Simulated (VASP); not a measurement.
Wanted: the native input for a VASP 6.6.1 run.

* Task: relaxation of cell and atoms
* Functional: PBE
* Potentials or basis: VASP PAW PBE potentials, release 54 (Sr_sv)
* Cutoff: 500 eV
* k mesh: 9 × 9 × 9
* Occupations: methfessel-paxton, width 0.1 eV
* Spin: no spin polarisation
* Tolerance level: tight
* Purpose: choice of potentials
* Passes: 2
* Ladder: L
* Ladder role: point
* Ladder settings: potentials Sr_sv (release 54), ENCUT 500
* Ladder axis: potentials
* Ladder value: Sr_sv (release 54), ENCUT 500
* Further INCAR settings: ALGO = Normal; EDIFF = 1e-07

Sr:

```
CELL_PARAMETERS angstrom
0.00000 3.04235 3.04235
3.04235 0.00000 3.04235
3.04235 3.04235 0.00000
ATOMIC_POSITIONS crystal
Sr 0.00000 0.00000 0.00000
```

The input as run:

POSCAR

```
Sr
1.0
    0.0000000000      3.0423500000      3.0423500000
    3.0423500000      0.0000000000      3.0423500000
    3.0423500000      3.0423500000      0.0000000000
Sr
1
Direct
    0.0000000000      0.0000000000      0.0000000000
```

INCAR.step1

```
SYSTEM = Sr
ALGO = Normal ; EDIFF = 1E-7
EDIFFG = -0.005 ; ENCUT = 500
GGA = PE ; GGA_COMPAT = .False.
IBRION = 2 ; ISIF = 3
ISMEAR = 1 ; LASPH = .True.
LCHARG = .False. ; LREAL = .False.
LWAVE = .False. ; NELM = 120
NELMIN = 4 ; NSW = 60
PREC = Accurate ; SIGMA = 0.1
```

INCAR.step3

```
SYSTEM = Sr
ALGO = Normal ; EDIFF = 1E-7
ENCUT = 500 ; GGA = PE
GGA_COMPAT = .False. ; ISIF = 2
ISMEAR = 1 ; LASPH = .True.
LCHARG = .False. ; LREAL = .False.
LWAVE = .False. ; NELM = 120
PREC = Accurate ; SIGMA = 0.1
```

KPOINTS

```
k-points
0
Gamma
  9 9 9
```

Potentials or basis: VASP PAW PBE potentials, release 54 (Sr_sv).

Launch:

```console
$ cat potpaw_PBE.54/Sr_sv/POTCAR > POTCAR
$ cp INCAR.step1 INCAR
$ cp POSCAR.step1 POSCAR
$ mpirun -np 1 vasp_std > vasp.out
$ cp CONTCAR POSCAR
$ mpirun -np 1 vasp_std > vasp.out
$ cp CONTCAR POSCAR
$ cp INCAR.step3 INCAR
$ mpirun -np 1 vasp_std > vasp.out
```

It gave:

```json
{"Relaxed volume": "54.59 Å³/atom", "Relaxed cell": "a = 4.258 Å, b = 4.258 Å, c = 4.258 Å, α = 60.00°, β = 60.00°, γ = 60.00°", "Space group after relaxing (to 0.05 Å)": "Fm-3m (No. 225)", "Energy gained by relaxing": "1.9 meV/atom", "Ionic steps": "4", "Pressure after relaxing": "0.0 GPa", "Band gap on the k mesh": "none (metal or under the smearing width)"}
```

Wall time 44 s on 1 thread of Intel(R) Xeon(R) 6975P-C (Granite Rapids), on a shared host, peak memory 0.18 GiB.
